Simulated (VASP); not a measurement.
# What spin-orbit coupling changes in InBi, part 3 of 4

What does spin-orbit coupling change in InBi, and what does it cost? All runs use r2SCAN. Left out of this account: 1 further run (fields: a reference on another mesh). The start is a computed cell from the Materials Project.

VASP 6.6.1, plane waves and PAW; the level of theory is named at each step.

Still holding for the runs below: The k-mesh is coarse for a metal.

So far. Step 3 (Band structure (r2SCAN + SOC)): Of the bands kept, 4 cross the Fermi level on this path (spinor bands, one electron each). Step 4 (Total and projected DOS (r2SCAN)): Of the states within 0.3 eV of the Fermi level, the largest shares in the PAW spheres are Bi p 40 % and In p 11 %. The rest lies in smaller channels or between the spheres.

### Step 5. Density of states (r2SCAN + SOC)

This step: r2SCAN, spin-orbit coupling; plane waves and PAW (In_d, Bi_d) (VASP 6.6.1).

Here the states are counted by energy and projected on the atoms.

The input, INCAR:

```
SYSTEM = InBi
PREC = Accurate
ENCUT = 400
EDIFF = 1E-06
NELM = 100
ISMEAR = -5
SIGMA = 0.05
LREAL = .FALSE.
ALGO = Normal
METAGGA = R2SCAN
LASPH = .TRUE.
LNONCOLLINEAR = .TRUE.
MAGMOM = 0 0 0 0 0 0
NBANDS = 40
GGA_COMPAT = .FALSE.
LSORBIT = .TRUE.
LORBIT = 11
LWAVE = .FALSE.
LCHARG = .FALSE.
KPAR = 2
NEDOS = 2001
```

The input, POSCAR:

```
InBi
1.0
    0.0000000000      3.3835383100      3.3835383100
    3.3835383100      0.0000000000      3.3835383100
    3.3835383100      3.3835383100      0.0000000000
In Bi
1 1
Direct
    0.0000000000      0.0000000000      0.0000000000
    0.2500000000      0.2500000000      0.2500000000
```

The input, KPOINTS:

```
Automatic mesh
0
Gamma
9 9 9
0 0 0
```

Potentials, in the order of the species: In_d and Bi_d (PBE family, release 64).

Command:

```console
$ mpirun -np 2 vasp_ncl
```

The log of the run:

```text
[... set-up lines as in an earlier step ...]
 entering main loop
       N       E                     dE             d eps       ncg     rms          rms(c)
DAV:   1     0.214806010003E+03    0.21481E+03   -0.12215E+04  4400   0.143E+03
DAV:   2    -0.528105384587E+02   -0.26762E+03   -0.26132E+03  4424   0.439E+02
DAV:   3    -0.863143179140E+02   -0.33504E+02   -0.33180E+02  5152   0.181E+02
DAV:   4    -0.879484178419E+02   -0.16341E+01   -0.16308E+01  5360   0.437E+01
DAV:   5    -0.880448671132E+02   -0.96449E-01   -0.96330E-01  7272   0.885E+00    0.447E+00
DAV:   6    -0.820453885694E+02    0.59995E+01   -0.20260E+00  5456   0.258E+01    0.196E+00
DAV:   7    -0.820374012161E+02    0.79874E-02   -0.89314E-02  5320   0.335E+00    0.128E+00
DAV:   8    -0.820445554514E+02   -0.71542E-02   -0.32640E-02  5288   0.161E+00    0.628E-01
DAV:   9    -0.820453448338E+02   -0.78938E-03   -0.31482E-03  6632   0.585E-01    0.449E-01
DAV:  10    -0.820453317974E+02    0.13036E-04   -0.10402E-03  5712   0.492E-01    0.154E-01
DAV:  11    -0.820453135119E+02    0.18285E-04   -0.49451E-04  5712   0.311E-01    0.252E-02
DAV:  12    -0.820453173642E+02   -0.38523E-05   -0.67051E-05  5624   0.119E-01    0.956E-03
DAV:  13    -0.820453162426E+02    0.11216E-05   -0.50674E-06  5480   0.165E-02    0.719E-03
DAV:  14    -0.820453157640E+02    0.47861E-06   -0.59116E-07  3304   0.121E-02
   1 F= -.82045316E+02 E0= -.82045316E+02  d E =0.000000E+00  mag=     0.0000     0.0000     0.0000
 -----------------------------------------------------------------------------
|                                                                             |
|           W    W    AA    RRRRR   N    N  II  N    N   GGGG   !!!           |
|           W    W   A  A   R    R  NN   N  II  NN   N  G    G  !!!           |
|           W    W  A    A  R    R  N N  N  II  N N  N  G       !!!           |
|           W WW W  AAAAAA  RRRRR   N  N N  II  N  N N  G  GGG   !            |
|           WW  WW  A    A  R   R   N   NN  II  N   NN  G    G                |
|           W    W  A    A  R    R  N    N  II  N    N   GGGG   !!!           |
|                                                                             |
|     Tetrahedron method does not include variations of the Fermi             |
|     occupations, so forces and stress will be inaccurate. We suggest        |
|     using a different smearing scheme ISMEAR = 1 or 2 for metals in         |
|     relaxations.                                                            |
|                                                                             |
 -----------------------------------------------------------------------------
```

Wall time 5 min (2 MPI ranks of Intel Xeon Platinum 8488C (Sapphire Rapids), shared host); peak memory 0.85 GiB.

From OUTCAR (step 5):

```text
   NELECT =      28.0000    total number of electrons

 E-fermi :   4.6942

 k-point     1 :       0.0000    0.0000    0.0000
  band No.  band energies     occupation
    ...
     22      -7.5800      1.00000
     23       2.7139      1.00000
     24       2.7139      1.00000
     25       2.9864      1.00000
     26       2.9864      1.00000
     27       4.9335     -0.13182
     28       4.9335     -0.12900
     29       4.9335      0.00000
     30       4.9335      0.00000
     31       7.1237      0.00000
    ...

  Total        0.0952306      0.0952306      0.0952306     -0.0000000     -0.0000000      0.0000000
  in kB        1.9694457      1.9694457      1.9694457     -0.0000000     -0.0000000      0.0000000
  external PRESSURE =       1.9694457 kB  Pullay stress =       0.0000000 kB

 POSITION                                       TOTAL-FORCE (eV/Angst)
 -----------------------------------------------------------------------------------
      0.00000      0.00000      0.00000         0.000000      0.000000      0.000000
      1.69177      1.69177      1.69177        -0.000000     -0.000000     -0.000000
 -----------------------------------------------------------------------------------
    total drift:                               -0.000000     -0.000000     -0.000000

  FREE ENERGIE OF THE ION-ELECTRON SYSTEM (eV)
  ---------------------------------------------------
  free  energy   TOTEN  =       -82.0453157640 eV

  energy  without entropy=      -82.0453157640  energy(sigma->0) =      -82.04531576

 Spin-Orbit-Coupling matrix elements
 Ion:    1  E_soc:     -0.0784957
 Ion:    2  E_soc:     -1.5642786

 magnetization (x)
# of ion       s       p       d       tot
------------------------------------------
    1       -0.000   0.000  -0.000  -0.000
    2        0.000   0.000   0.000   0.000
--------------------------------------------------
tot         -0.000   0.000  -0.000  -0.000

 magnetization (y)
# of ion       s       p       d       tot
------------------------------------------
    1       -0.000   0.000  -0.000  -0.000
    2        0.000  -0.000   0.000  -0.000
--------------------------------------------------
tot         -0.000  -0.000  -0.000  -0.000

 magnetization (z)
# of ion       s       p       d       tot
------------------------------------------
    1       -0.000  -0.000   0.000  -0.000
    2        0.000   0.000   0.000   0.000
--------------------------------------------------
tot         -0.000  -0.000   0.000  -0.000

[... 8 parts as in an earlier step ...]

[... 9 further parts left out ...]
```

This step gave:

```yaml
electronic_steps: 14
bands: 40
irreducible_k_points: 55
free_energy_toten: -82.0453 eV
fermi_energy: 4.694 eV
pressure: 0.1969 GPa
dos_at_the_fermi_level: 0.1329 states/eV/cell
```

On-site spin-orbit energy by atom:

```csv
atom,on-site spin-orbit energy (eV)
In1,-0.08
Bi2,-1.56
```

The density of states has structure finer than the step of the table below, so its rows give means over 0.5 eV, whole bins alone (the curve runs from -12.0 to 2.83 eV). Peaks (eV: height): total -10.98: 3.46, -5.87: 2.87, -2.21: 2.25, 1.30: 2.36; Bi p -5.87: 0.402, -2.89: 0.582, -2.21: 0.699, 1.30: 0.380; In p -3.73: 0.139, -2.89: 0.293, -2.21: 0.344, 1.30: 0.228; In s -5.87: 1.13, 1.30: 0.308; Bi s -10.98: 2.34.

States under -12.0 eV and over 2.8 eV are left out. Table of density of states by energy, zero at the Fermi level; means over each step; values in states/eV/cell:

```csv
energy (eV),total,Bi p,In p,In s,Bi s,In d
-11.5,1.56,0.00277,0.0249,0.0792,0.970,0.0469
-11.0,1.98,0.00152,0.0466,0.0358,1.31,0.0774
-10.5,0,0,0,0,0,0
-10.0,0,0,0,0,0,0
-9.5,0,0,0,0,0,0
-9.0,0,0,0,0,0,0
-8.5,0,0,0,0,0,0
-8.0,0,0,0,0,0,0
-7.5,0,0,0,0,0,0
-7.0,0,0,0,0,0,0
-6.5,0.204,0.0311,8.7e-4,0.0841,0.00182,3.8e-4
-6.0,1.97,0.286,0.0258,0.780,0.0476,0.00502
-5.5,0.887,0.130,0.0188,0.321,0.0480,0.00483
-5.0,0.415,0.0625,0.0105,0.139,0.0350,0.00364
-4.5,0.237,0.0364,0.00655,0.0756,0.0253,0.00258
-4.0,0.233,0.0502,0.0146,0.0453,0.0178,0.00247
-3.5,0.871,0.261,0.0949,0.0419,0.0136,0.00815
-3.0,1.26,0.365,0.167,0.0392,0.0111,0.0108
-2.5,1.66,0.503,0.239,0.0333,0.00900,0.0160
-2.0,1.97,0.633,0.295,0.0317,0.00909,0.0232
-1.5,1.32,0.438,0.193,0.0316,0.0111,0.0198
-1.0,0.653,0.221,0.100,0.0115,0.00364,0.0113
-0.5,0.240,0.0871,0.0353,0.00292,9.7e-4,0.00564
0.0,0.142,0.0362,0.0169,0.0144,0.00643,0.00251
0.5,0.491,0.103,0.0546,0.0725,0.0319,0.00587
1.0,1.15,0.208,0.122,0.158,0.0592,0.0161
1.5,1.84,0.268,0.205,0.211,0.0780,0.0295
2.0,0.931,0.119,0.132,0.0762,0.0397,0.0147
2.5,0.815,0.0857,0.151,0.0410,0.0241,0.0133
```

The DOS at the Fermi level goes from 1.0e-4 to 0.133 states/eV/cell, a number that is sensitive to the mesh. The run took 7.8 times the core time, with 40 spinor bands against 26. Of the states within 0.3 eV of the Fermi level, the largest shares in the PAW spheres are Bi p 27 %, In p 12 % and In s 9 %. The rest lies in smaller channels or between the spheres.

### Step 6. Relaxing cell and atoms (r2SCAN)

This step: r2SCAN; plane waves and PAW (In_d, Bi_d) (VASP 6.6.1).

Last, the cell itself: ISIF = 3 frees volume, shape and positions, first without the coupling.

The input, INCAR:

```
SYSTEM = InBi
PREC = Accurate
ENCUT = 400
EDIFF = 1E-06
NELM = 100
ISMEAR = -1
SIGMA = 0.05
LREAL = .FALSE.
ALGO = Normal
METAGGA = R2SCAN
LASPH = .TRUE.
NBANDS = 20
LORBIT = 11
LWAVE = .FALSE.
LCHARG = .FALSE.
KPAR = 2
IBRION = 2
NSW = 60
ISIF = 3
EDIFFG = -0.01
```

POSCAR is that of step 5.

KPOINTS is that of step 5.

Command:

```console
$ mpirun -np 2 vasp_std
```

The log of the run:

```text
[... set-up lines as in an earlier step ...]
 entering main loop
       N       E                     dE             d eps       ncg     rms          rms(c)
DAV:   1     0.161423753249E+03    0.16142E+03   -0.12762E+04  1400   0.142E+03
DAV:   2    -0.665359930689E+02   -0.22796E+03   -0.22434E+03  1408   0.379E+02
DAV:   3    -0.864337890358E+02   -0.19898E+02   -0.19794E+02  1676   0.138E+02
DAV:   4    -0.871615263092E+02   -0.72774E+00   -0.72738E+00  1708   0.289E+01
DAV:   5    -0.872090514680E+02   -0.47525E-01   -0.47524E-01  2128   0.588E+00    0.434E+00
DAV:   6    -0.812385512500E+02    0.59705E+01   -0.21352E+00  1556   0.262E+01    0.197E+00
DAV:   7    -0.812356494859E+02    0.29018E-02   -0.72458E-02  1624   0.296E+00    0.128E+00
DAV:   8    -0.812457718404E+02   -0.10122E-01   -0.42953E-02  1584   0.169E+00    0.558E-01
DAV:   9    -0.812459800555E+02   -0.20822E-03   -0.49375E-03  1892   0.977E-01    0.281E-01
DAV:  10    -0.812461189599E+02   -0.13890E-03   -0.19185E-03  1824   0.619E-01    0.121E-01
DAV:  11    -0.812459949957E+02    0.12396E-03   -0.42322E-04  1872   0.317E-01    0.314E-02
DAV:  12    -0.812459972155E+02   -0.22198E-05   -0.32616E-05  1944   0.485E-02    0.447E-03
DAV:  13    -0.812459971859E+02    0.29588E-07   -0.11412E-06  1232   0.768E-03
   1 F= -.81245997E+02 E0= -.81245271E+02  d E =-.812460E+02
 curvature:   0.00 expect dE= 0.000E+00 dE for cont linesearch  0.000E+00
 trial: gam= 0.00000 g(F)=  0.674E-44 g(S)=  0.524E-03 ort = 0.000E+00 (trialstep = 0.100E+01)
 search vector abs. value=  0.524E-03
 bond charge predicted
       N       E                     dE             d eps       ncg     rms          rms(c)
DAV:   1    -0.812587404374E+02   -0.12743E-01   -0.33105E-01  1660   0.956E+00    0.656E-01
DAV:   2    -0.812480820628E+02    0.10658E-01   -0.20618E-02  1672   0.257E+00    0.246E-01
DAV:   3    -0.812462742094E+02    0.18079E-02   -0.68146E-03  1928   0.134E+00    0.141E-01
DAV:   4    -0.812462730600E+02    0.11494E-05   -0.16160E-04  1472   0.124E-01    0.101E-01
DAV:   5    -0.812462727722E+02    0.28779E-06   -0.76321E-05  1712   0.649E-02    0.337E-02
DAV:   6    -0.812462762471E+02   -0.34749E-05   -0.50789E-06  1428   0.144E-02    0.179E-02
DAV:   7    -0.812462792046E+02   -0.29575E-05   -0.77423E-06  1472   0.209E-02    0.171E-03
DAV:   8    -0.812462798274E+02   -0.62276E-06   -0.83338E-07   816   0.112E-02
   2 F= -.81246280E+02 E0= -.81245585E+02  d E =-.282641E-03
 trial-energy change:   -0.000283  1 .order   -0.000231   -0.000524    0.000061
 step:   0.9295(harm=  0.8950)  dis= 0.00000  next Energy=   -81.246282 (dE=-0.285E-03)
 reached required accuracy - stopping structural energy minimisation
```

Elapsed: 51 s, on 2 MPI ranks; peak memory 0.38 GiB.

OUTCAR, selected parts (step 6):

```text
   k-points           NKPTS =     35   k-points in BZ     NKDIM =     35   number of bands    NBANDS=     20

   NELECT =      28.0000    total number of electrons

 E-fermi :   4.3929

 k-point     1 :       0.0000    0.0000    0.0000
  band No.  band energies     occupation
    ...
     11      -7.6073      2.00000
     12       2.7913      2.00000
     13       4.3949      0.97981
     14       4.3949      0.97972
     15       4.3949      0.97972
     16       7.4928      0.00000
     17       7.4928      0.00000
     18       7.4928      0.00000
     19       9.8157      0.00000
     20      13.1742      0.00000

  Total        0.0099820      0.0099820      0.0099820      0.0000000      0.0000000      0.0000000
  in kB        0.2077132      0.2077132      0.2077132      0.0000000      0.0000000      0.0000000
  external PRESSURE =       0.2077132 kB  Pullay stress =       0.0000000 kB

 POSITION                                       TOTAL-FORCE (eV/Angst)
 -----------------------------------------------------------------------------------
      3.37659      3.37659      0.00000         0.000000      0.000000      0.000000
      1.68830      1.68830      1.68830        -0.000000     -0.000000     -0.000000
 -----------------------------------------------------------------------------------
    total drift:                                0.000004      0.000004      0.000004

  FREE ENERGIE OF THE ION-ELECTRON SYSTEM (eV)
  ---------------------------------------------------
  free  energy   TOTEN  =       -81.2462798274 eV

  energy  without entropy=      -81.2448900728  energy(sigma->0) =      -81.24558495

 reached required accuracy - stopping structural energy minimisation

[... 6 parts as in an earlier step ...]

[... 10 further parts left out ...]
```

CONTCAR:

```
InBi
   1.00000000000000
     0.0000000000000000    3.3765928920215806    3.3765928920215806
     3.3765928920215806    0.0000000000000000    3.3765928920215806
     3.3765928920215806    3.3765928920215806    0.0000000000000000
  In              Bi
     1     1
Direct
     0.0000000000000000    0.0000000000000000    1.0000000000000000
     0.2500000000000000    0.2500000000000000    0.2500000000000000
```

The run keeps the 24 symmetry operations of its start, so it cannot find a distortion of lower symmetry.

Step by step:

```csv
step,energy less that of the first step (eV),largest force (eV/Å),pressure (GPa),volume (Å³)
1,0.0000,0.0000,-0.18,77.47
2,-0.0003,0.0000,0.02,77.00
```

```csv
"conventional cell, symmetrised",before,after,change
a (Å),6.767,6.753,-0.2 %
b (Å),6.767,6.753,-0.2 %
c (Å),6.767,6.753,-0.2 %
volume (Å³/atom),38.74,38.50,-0.6 %
```

Final coordinates:

```xyz
2
Lattice="0.0000 3.3766 3.3766 3.3766 0.0000 3.3766 3.3766 3.3766 0.0000" Properties=species:S:1:pos:R:3 pbc="T T T"
In    0.0000    0.0000    0.0000
Bi    1.6883    1.6883    1.6883
```

This step gave:

* bands: 20
* irreducible k points: 35
* free energy (TOTEN): -81.2463 eV
* energy at zero smearing: -81.2456 eV
* Fermi energy: 4.393 eV
* pressure: 0.02077 GPa
* SCF cycles over all ionic steps: 21

It ends with forces that vanish by symmetry and a pressure of 0.02 GPa.

(Continued in part 4 of 4.)

[Lines on the potential files, build, host, timing and source positions are cut from VASP's logs without a mark.]

[Logs are printed without paths, hosts, clocks, repeated set-up lines and the standing remarks that a program may print on its own settings, such as how far it seeks lower states.]

[Hosts, paths, dates, database ids (printed as entryN), source tags and the programs' standing remarks are cut or masked in the printed files.]

[A measured line is paired with the nearest computed mode of its activity, which favours agreement.]

[In band tables of VASP the shares of atoms and orbitals are scaled to a sum of 1 inside the atoms' spheres.]
